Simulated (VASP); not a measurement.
# ZnGeP2: zone-centre modes, functional by functional, part 2 of 3

Aim: the vibrations of ZnGeP2 at the zone centre, at several levels of theory. The starting structure is a cell with measured lattice constants from the literature and the atomic positions of a computed structure of the Materials Project.

VASP 6.6.1.

**2. Modes with LDA (continued)**

Level of this step: LDA; plane waves and PAW (Ge_d, Zn, P) (VASP).

Parts of OUTCAR (step 2):

```text
ion  position               nearest neighbor table
   1  0.500  0.500  0.000-   7 2.32   6 2.32   5 2.32   8 2.32
   2  0.250  0.750  0.500-   5 2.32   6 2.32   7 2.32   8 2.32
   3  0.000  0.000  0.000-   5 2.32   8 2.32   7 2.32   6 2.32
   4  0.750  0.250  0.500-   6 2.32   7 2.32   5 2.32   8 2.32
   5  0.624  0.125  0.999-   2 2.32   1 2.32   4 2.32   3 2.32
   6  0.375  0.376  0.501-   1 2.32   2 2.32   4 2.32   3 2.32
   7  0.875  0.874  0.499-   1 2.32   2 2.32   3 2.32   4 2.32
   8  0.126  0.625  0.001-   1 2.32   2 2.32   3 2.32   4 2.32

  LATTYP: Found a body centered tetragonal cell.
 ALAT       =     5.3755185644
 C/A-ratio  =     1.9764783075

 Subroutine GETGRP returns: Found  8 space group operations
 (whereof  4 operations were pure point group operations)

The static configuration has the point symmetry S_4 .
 The point group associated with its full space group is D_2d.

 Found     30 irreducible k-points:

   k-points           NKPTS =     30   k-points in BZ     NKDIM =     30   number of bands    NBANDS=     44

   dimension x,y,z NGX =    48 NGY =   48 NGZ =   48
   dimension x,y,z NGXF=    96 NGYF=   96 NGZF=   96

   ENCUT  =  450.0 eV  33.07 Ry    5.75 a.u.  11.30 11.30 11.30*2*pi/ulx,y,z

   NELECT =      72.0000    total number of electrons

 k-points in reciprocal lattice and weights: Automatic mesh
   0.00000000  0.00000000  0.00000000       0.005
   0.16666667 -0.00000000  0.00000000       0.037
   0.33333333  0.00000000 -0.00000000       0.037
   0.50000000  0.00000000 -0.00000000       0.019
   0.16666667  0.16666667  0.00000000       0.037
   0.33333333  0.16666667 -0.00000000       0.074
   0.50000000  0.16666667  0.00000000       0.074
  -0.33333333  0.16666667  0.00000000       0.074
  -0.16666667  0.16666667  0.00000000       0.019
[...]
-0.33333333 -0.33333333  0.33333333       0.009
   0.50000000  0.50000000  0.50000000       0.005

 average (electrostatic) potential at core
       1 -75.7288       2 -75.7333       3 -35.7476       4 -35.7626       5 -84.8707
       6 -84.8705       7 -84.8709       8 -84.8707

 E-fermi :   4.7731

 k-point     1 :       0.0000    0.0000    0.0000
  band No.  band energies     occupation
    ...
     32       1.8437      2.00000
     33       1.8509      2.00000
     34       4.5363      2.00000
     35       4.5586      2.00000
     36       4.6141      2.00000
     37       5.7965      0.00000
     38       6.0658      0.00000
     39       6.1037      0.00000
     40       7.6798      0.00000
     41       7.6989      0.00000
    ...

 k-point     2 :       0.1667   -0.0000    0.0000
  band No.  band energies     occupation
    ...
     32       1.8058      2.00000
     33       1.9489      2.00000
     34       3.3787      2.00000
     35       4.0822      2.00000
     36       4.4010      2.00000
     37       6.3387      0.00000
     38       6.6198      0.00000
     39       6.7153      0.00000
     40       7.5227      0.00000
     41       7.6373      0.00000
    ...

 k-point     3 :       0.3333    0.0000   -0.0000
  band No.  band energies     occupation
    ...
     32       1.6412      2.00000
     33       2.1185      2.00000
     34       2.6125      2.00000
     35       3.2299      2.00000
     36       3.9451      2.00000
     37       6.5569      0.00000
     38       7.0248      0.00000
     39       7.3677      0.00000
     40       7.7234      0.00000
     41       8.0844      0.00000
    ...

  Total       -0.0032046     -0.0030950     -0.0060769      0.1211880      0.0190124      0.0002888
  in kB       -0.0334478     -0.0323030     -0.0634263      1.2648738      0.1984379      0.0030143
  external PRESSURE =      -0.0430590 kB  Pullay stress =       0.0000000 kB

  energy-cutoff  :      450.00
  volume of cell :      153.51
      direct lattice vectors                 reciprocal lattice vectors
    -2.687759282  2.687759282  5.312297917     0.000000000  0.186028564  0.094121227
     2.687759282 -2.687759282  5.312297917     0.186028564  0.000000000  0.094121227
     2.687759282  2.687759282 -5.312297917     0.186028564  0.186028564  0.000000000

 POSITION                                       TOTAL-FORCE (eV/Angst)
 -----------------------------------------------------------------------------------
      0.00000      0.00000      5.31230        -0.029809      0.031700     -0.043756
      2.68776      0.00000      2.65615        -0.031195     -0.033056     -0.044513
      0.00000      0.00000      0.00000         0.024760     -0.023211     -0.030887
      0.00000      2.68776      2.65615         0.025934      0.024465     -0.031555
      1.34388      4.02744     -1.34307         0.013407      0.001284      0.183270
      1.34808      1.34388      1.32807        -0.003167     -0.001104     -0.017840
      1.33968      1.34388      6.64037        -0.001180      0.001024     -0.017824
      1.34388     -1.33968      3.98422         0.001250     -0.001101      0.003105
 -----------------------------------------------------------------------------------
    total drift:                                0.000025      0.000009     -0.000157

  FREE ENERGIE OF THE ION-ELECTRON SYSTEM (eV)
  ---------------------------------------------------
  free  energy   TOTEN  =       -39.9553692562 eV

  energy  without entropy=      -39.9553692562  energy(sigma->0) =      -39.95536926

 Eigenvectors and eigenvalues of the dynamical matrix
 ----------------------------------------------------

   1 f  =   11.791630 THz    74.088994 2PiTHz  393.326426 cm-1    48.766240 meV
             X         Y         Z           dx          dy          dz
      0.000000  0.000000  5.312298     0.000000   -0.000000   -0.293089
      2.687759  0.000000  2.656149     0.000000    0.000000   -0.293089
      0.000000  0.000000  0.000000     0.000000   -0.000000    0.068081
      0.000000  2.687759  2.656149     0.000000    0.000000    0.068081
      1.343880  4.027435 -1.328074     0.417186   -0.000000    0.175179
      1.348083  1.343880  1.328074    -0.000000   -0.417186    0.175179
      1.339676  1.343880  6.640372     0.000000    0.417186    0.175179
      1.343880 -1.339676  3.984223    -0.417186    0.000000    0.175179

   2 f  =   11.576400 THz    72.736668 2PiTHz  386.147150 cm-1    47.876123 meV
             X         Y         Z           dx          dy          dz
      0.000000  0.000000  5.312298     0.000000    0.000000   -0.232265
      2.687759  0.000000  2.656149     0.000000   -0.000000    0.232265
      0.000000  0.000000  0.000000     0.000000    0.000000    0.153012
      0.000000  2.687759  2.656149     0.000000   -0.000000   -0.153012
      1.343880  4.027435 -1.328074     0.000000   -0.459696    0.000000
      1.348083  1.343880  1.328074    -0.459696    0.000000   -0.000000
      1.339676  1.343880  6.640372     0.459696   -0.000000    0.000000
      1.343880 -1.339676  3.984223     0.000000    0.459696   -0.000000

   3 f  =   11.300042 THz    71.000259 2PiTHz  376.928834 cm-1    46.733198 meV
             X         Y         Z           dx          dy          dz
      0.000000  0.000000  5.312298     0.193212    0.310099    0.000000
      2.687759  0.000000  2.656149    -0.201434    0.304822   -0.000000
      0.000000  0.000000  0.000000    -0.009038    0.047901   -0.000000
      0.000000  2.687759  2.656149     0.007754    0.048125   -0.000000
      1.343880  4.027435 -1.328074     0.005852   -0.103198    0.005379
      1.348083  1.343880  1.328074     0.001380   -0.437663    0.402328
      1.339676  1.343880  6.640372     0.001380   -0.437663   -0.402328
      1.343880 -1.339676  3.984223     0.005852   -0.103198   -0.005379

   4 f  =   11.300042 THz    71.000259 2PiTHz  376.928834 cm-1    46.733198 meV
             X         Y         Z           dx          dy          dz
      0.000000  0.000000  5.312298    -0.310099    0.193212   -0.000000
      2.687759  0.000000  2.656149    -0.304822   -0.201434   -0.000000
      0.000000  0.000000  0.000000    -0.047901   -0.009038   -0.000000
      0.000000  2.687759  2.656149    -0.048125    0.007754   -0.000000
      1.343880  4.027435 -1.328074     0.437663    0.001380    0.402328
      1.348083  1.343880  1.328074     0.103198    0.005852   -0.005379
      1.339676  1.343880  6.640372     0.103198    0.005852    0.005379
      1.343880 -1.339676  3.984223     0.437663    0.001380   -0.402328

   5 f  =   11.005796 THz    69.151453 2PiTHz  367.113825 cm-1    45.516293 meV
             X         Y         Z           dx          dy          dz
      0.000000  0.000000  5.312298    -0.216682   -0.248826   -0.000000
      2.687759  0.000000  2.656149    -0.216603    0.248894    0.000000
      0.000000  0.000000  0.000000    -0.121056   -0.107035    0.000000
      0.000000  2.687759  2.656149    -0.121022    0.107073   -0.000000
      1.343880  4.027435 -1.328074    -0.077987   -0.000092   -0.125607
      1.348083  1.343880  1.328074     0.585803    0.000012   -0.000020
      1.339676  1.343880  6.640372     0.585803    0.000012    0.000020
      1.343880 -1.339676  3.984223    -0.077987   -0.000092    0.125607

   6 f  =   11.005796 THz    69.151453 2PiTHz  367.113825 cm-1    45.516293 meV
             X         Y         Z           dx          dy          dz
      0.000000  0.000000  5.312298    -0.248826    0.216682    0.000000
      2.687759  0.000000  2.656149     0.248894    0.216603   -0.000000
      0.000000  0.000000  0.000000    -0.107035    0.121056    0.000000
      0.000000  2.687759  2.656149     0.107073    0.121022   -0.000000
      1.343880  4.027435 -1.328074     0.000012   -0.585803    0.000020
      1.348083  1.343880  1.328074    -0.000092    0.077987   -0.125607
      1.339676  1.343880  6.640372    -0.000092    0.077987    0.125607
      1.343880 -1.339676  3.984223     0.000012   -0.585803   -0.000020

   7 f  =   10.867263 THz    68.281027 2PiTHz  362.492872 cm-1    44.943368 meV
             X         Y         Z           dx          dy          dz
      0.000000  0.000000  5.312298     0.000000   -0.000000   -0.000000
      2.687759  0.000000  2.656149     0.000000    0.000000   -0.000000
      0.000000  0.000000  0.000000     0.000000    0.000000    0.000000
      0.000000  2.687759  2.656149     0.000000   -0.000000    0.000000
      1.343880  4.027435 -1.328074     0.118117    0.000000    0.485848
      1.348083  1.343880  1.328074    -0.000000    0.118117   -0.485848
      1.339676  1.343880  6.640372    -0.000000   -0.118117   -0.485848
      1.343880 -1.339676  3.984223    -0.118117   -0.000000    0.485848

   8 f  =   10.477134 THz    65.829777 2PiTHz  349.479588 cm-1    43.329927 meV
             X         Y         Z           dx          dy          dz
      0.000000  0.000000  5.312298    -0.000000    0.000000    0.195477
      2.687759  0.000000  2.656149    -0.000000   -0.000000    0.195477
      0.000000  0.000000  0.000000    -0.000000    0.000000    0.312080
      0.000000  2.687759  2.656149    -0.000000   -0.000000    0.312080
      1.343880  4.027435 -1.328074     0.201262   -0.000000   -0.376419
      1.348083  1.343880  1.328074    -0.000000   -0.201262   -0.376419
      1.339676  1.343880  6.640372    -0.000000    0.201262   -0.376419
      1.343880 -1.339676  3.984223    -0.201262    0.000000   -0.376419

   9 f  =   10.208740 THz    64.143405 2PiTHz  340.526912 cm-1    42.219937 meV
             X         Y         Z           dx          dy          dz
      0.000000  0.000000  5.312298    -0.010923   -0.012739   -0.000000
      2.687759  0.000000  2.656149     0.012242   -0.011477   -0.000000
      0.000000  0.000000  0.000000    -0.216056   -0.245637    0.000000
      0.000000  2.687759  2.656149     0.241455   -0.220719    0.000000
      1.343880  4.027435 -1.328074    -0.022308   -0.052214    0.025606
      1.348083  1.343880  1.328074     0.002844    0.409592    0.470157
      1.339676  1.343880  6.640372     0.002844    0.409592   -0.470157
      1.343880 -1.339676  3.984223    -0.022308   -0.052214   -0.025606

  10 f  =   10.208740 THz    64.143405 2PiTHz  340.526912 cm-1    42.219937 meV
             X         Y         Z           dx          dy          dz
      0.000000  0.000000  5.312298    -0.012739    0.010923   -0.000000
      2.687759  0.000000  2.656149    -0.011477   -0.012242   -0.000000
      0.000000  0.000000  0.000000    -0.245637    0.216056   -0.000000
      0.000000  2.687759  2.656149    -0.220719   -0.241455   -0.000000
      1.343880  4.027435 -1.328074     0.409592   -0.002844   -0.470157
      1.348083  1.343880  1.328074    -0.052214    0.022308    0.025606
      1.339676  1.343880  6.640372    -0.052214    0.022308   -0.025606
      1.343880 -1.339676  3.984223     0.409592   -0.002844    0.470157

  11 f  =    9.824857 THz    61.731399 2PiTHz  327.721964 cm-1    40.632327 meV
             X         Y         Z           dx          dy          dz
      0.000000  0.000000  5.312298     0.000000    0.000000   -0.000000
      2.687759  0.000000  2.656149     0.000000    0.000000   -0.000000
      0.000000  0.000000  0.000000     0.000000    0.000000   -0.000000
      0.000000  2.687759  2.656149     0.000000    0.000000   -0.000000
    [... 144 further lines ...]
      1.348083  1.343880  1.328074    -0.000000   -0.001016    0.278315
      1.339676  1.343880  6.640372    -0.000000    0.001016    0.278315
      1.343880 -1.339676  3.984223    -0.001016   -0.000000    0.278315

 ELASTIC MODULI CONTR FROM IONIC RELAXATION (kBar)
 Direction    XX          YY          ZZ          XY          YZ          ZX
 --------------------------------------------------------------------------------
 XX         -39.1987      4.3034      1.2181      0.0000      0.0000      0.0000
 YY           4.3034    -39.1987      1.2181     -0.0000     -0.0000      0.0000
 ZZ           1.2181      1.2181     -0.0850      0.0000      0.0000     -0.0000
 XY           0.0000     -0.0000     -0.0000   -276.5099      0.0000      0.0000
 YZ          -0.0000     -0.0000      0.0000      0.0000   -278.7863      0.0000
 ZX           0.0000      0.0000     -0.0000      0.0000      0.0000   -278.7863
 --------------------------------------------------------------------------------

 total charge
# of ion       s       p       d       tot
------------------------------------------
    1        1.112   1.274  10.091  12.476
    2        1.112   1.274  10.091  12.476
    3        0.607   0.619   9.748  10.974
    4        0.607   0.619   9.748  10.974
    5        1.034   1.503   0.000   2.538
    6        1.034   1.503   0.000   2.538
    7        1.034   1.503   0.000   2.538
    8        1.034   1.503   0.000   2.538
--------------------------------------------------
tot          7.576   9.799  39.677  57.051

[... 3 further parts left out ...]
```

The last energy, forces, stress and levels in OUTCAR belong to the last displaced cell, not to the cell of POSCAR.

LDA: the zone-centre modes are at the top B2 (3) 393.3, B1 (3) 386.1, E (6) 376.9, E (5) 367.1 cm⁻¹, at the bottom E (2) 139.7, B1 (1) 124.3, B2 (1) 121.4, E (1) 95.4 cm⁻¹, with 7 more of the listed ones between.

**3. Modes with LDA at the measured cell**

The atoms were first relaxed in the fixed cell, in a run that isn't shown.

File INCAR:

```
SYSTEM = ZnGeP2
PREC = Accurate
ENCUT = 450
EDIFF = 1E-08
NELM = 100
ISMEAR = 0
SIGMA = 0.03
LREAL = .FALSE.
ALGO = Normal
GGA = CA
NBANDS = 44
LORBIT = 11
LWAVE = .FALSE.
LCHARG = .FALSE.
KPAR = 8
IBRION = 6
NFREE = 2
POTIM = 0.015
NSW = 1
ISIF = 2
```

File POSCAR:

```
ZnGeP2
1.0
   -2.7325000000      2.7325000000      5.3855000000
    2.7325000000     -2.7325000000      5.3855000000
    2.7325000000      2.7325000000     -5.3855000000
Ge Zn P
2 2 4
Direct
    0.5000000000      0.5000000000      0.0000000000
    0.2500000000      0.7500000000      0.5000000000
    0.0000000000      0.0000000000      0.0000000000
    0.7500000000      0.2500000000      0.5000000000
    0.6231196686      0.1250000000      0.9981196686
    0.3750000000      0.3768803314      0.5018803314
    0.8750000000      0.8731196686      0.4981196686
    0.1268803314      0.6250000000      0.0018803314
```

File KPOINTS:

```
Automatic mesh
0
Gamma
6 6 6
0 0 0
```

PAW data sets: Ge_d, Zn and P (LDA family, release 64).

Run with:

```
mpirun -np 8 vasp_std
```

What it wrote:

```text
[banner, memory and clock lines left out]
running    8 mpi-ranks, on    1 nodes
[...]
[... a notice as in an earlier step ...]

 LDA part: xc-table for (Slater(with rela. corr.)+CA(PZ))
 , standard interpolation
 POSCAR, INCAR and KPOINTS ok, starting setup
[...]
entering main loop
       N       E                     dE             d eps       ncg     rms          rms(c)
DAV:   1     0.642523456348E+03    0.64252E+03   -0.31150E+04  3212   0.272E+03
DAV:   2     0.747371654094E+02   -0.56779E+03   -0.55007E+03  2640   0.753E+02
DAV:   3    -0.343250393278E+02   -0.10906E+03   -0.10740E+03  2948   0.194E+02
DAV:   4    -0.410342975242E+02   -0.67093E+01   -0.66818E+01  3232   0.545E+01
[...]
DAV:  14    -0.398735689336E+02   -0.22040E-06   -0.36121E-06  4004   0.106E-02    0.241E-03
DAV:  15    -0.398735688733E+02    0.60263E-07   -0.82062E-07  3352   0.994E-03    0.672E-04
DAV:  16    -0.398735688668E+02    0.65120E-08   -0.83169E-08  3016   0.312E-03
   1 F= -.39873569E+02 E0= -.39873569E+02  d E =-.372408E-21
[... from here on, the cycles between the ionic steps are left out ...]
   2 F= -.39872251E+02 E0= -.39872251E+02  d E =-.513344E-21
   3 F= -.39872251E+02 E0= -.39872251E+02  d E =-.543455E-21
   4 F= -.39872228E+02 E0= -.39872228E+02  d E =-.190670E-21
   5 F= -.39872228E+02 E0= -.39872228E+02  d E =-.189422E-21
   6 F= -.39872813E+02 E0= -.39872813E+02  d E =-.731294E-21
   7 F= -.39872813E+02 E0= -.39872813E+02  d E =-.732812E-21
   8 F= -.39872777E+02 E0= -.39872777E+02  d E =-.750987E-22
   9 F= -.39872777E+02 E0= -.39872777E+02  d E =-.751098E-22
  10 F= -.39872346E+02 E0= -.39872346E+02  d E =-.511642E-21
  11 F= -.39872346E+02 E0= -.39872346E+02  d E =-.506723E-21
  12 F= -.39872342E+02 E0= -.39872342E+02  d E =-.101096E-19
  13 F= -.39872329E+02 E0= -.39872329E+02  d E =-.212414E-23
  14 F= -.39872351E+02 E0= -.39872351E+02  d E =-.117474E-21
  15 F= -.39872351E+02 E0= -.39872351E+02  d E =-.118280E-21
 Finite differences progress:
  Degree of freedom:   7/  7
  Displacement:        2/  2
  Total:              14/ 14
```

It took 13 min on 8 MPI ranks of Intel Xeon 6975P-C (Granite Rapids), shared host; peak memory 7.9 GiB; 1.7 h of CPU time.

Parts of OUTCAR (step 3):

```text
  Total       -3.8260353     -3.8259343     -3.6311393      0.0939950      0.0181392      0.0002942
  in kB      -38.1112504    -38.1102436    -36.1698853      0.9362868      0.1806855      0.0029302
  external PRESSURE =     -37.4637931 kB  Pullay stress =       0.0000000 kB

 POSITION                                       TOTAL-FORCE (eV/Angst)
 -----------------------------------------------------------------------------------
      0.00000      0.00000      5.38550        -0.024268      0.026135     -0.039496
      2.73250      0.00000      2.69275        -0.025477     -0.027289     -0.040222
      0.00000      0.00000      0.00000         0.019695     -0.018148     -0.026839
      0.00000      2.73250      2.69275         0.020698      0.019236     -0.027464
      1.36625      4.08847     -1.36138         0.012132      0.000651      0.162600
      1.37653      1.36625      1.34638        -0.002584     -0.001205     -0.015856
      1.35597      1.36625      6.73188        -0.001753      0.001133     -0.015847
      1.36625     -1.35597      4.03913         0.001558     -0.000514      0.003124
 -----------------------------------------------------------------------------------
    total drift:                                0.000031     -0.000026     -0.000023

  FREE ENERGIE OF THE ION-ELECTRON SYSTEM (eV)
  ---------------------------------------------------
  free  energy   TOTEN  =       -39.8723513512 eV

  energy  without entropy=      -39.8723513512  energy(sigma->0) =      -39.87235135

[... 1 part as in an earlier step ...]

[... 2 further parts left out ...]
[key lines of the parts left out:]
E-fermi :   4.3326
```

The last energy, forces and stress in OUTCAR belong to the last displaced cell, not to that of POSCAR.

With LDA at the measured cell the modes are at the top B2 (3) 369.5, B1 (3) 361.8 cm⁻¹, at the bottom B2 (1) 119.5, E (1) 98.8 cm⁻¹, with 11 more of the listed ones between; the largest shift is -25.1 cm⁻¹, in E (4), from LDA.

(Part 2 of 3 ends here.)

[Lines on the potential files, build, host, timing and source positions are cut from VASP's logs without a mark.]

[Logs are printed without paths, hosts, clocks, repeated set-up lines and the standing remarks that a program may print on its own settings, such as how far it seeks lower states.]

[Hosts, paths, dates, database ids (printed as entryN), source tags and the programs' standing remarks are cut or masked in the printed files.]
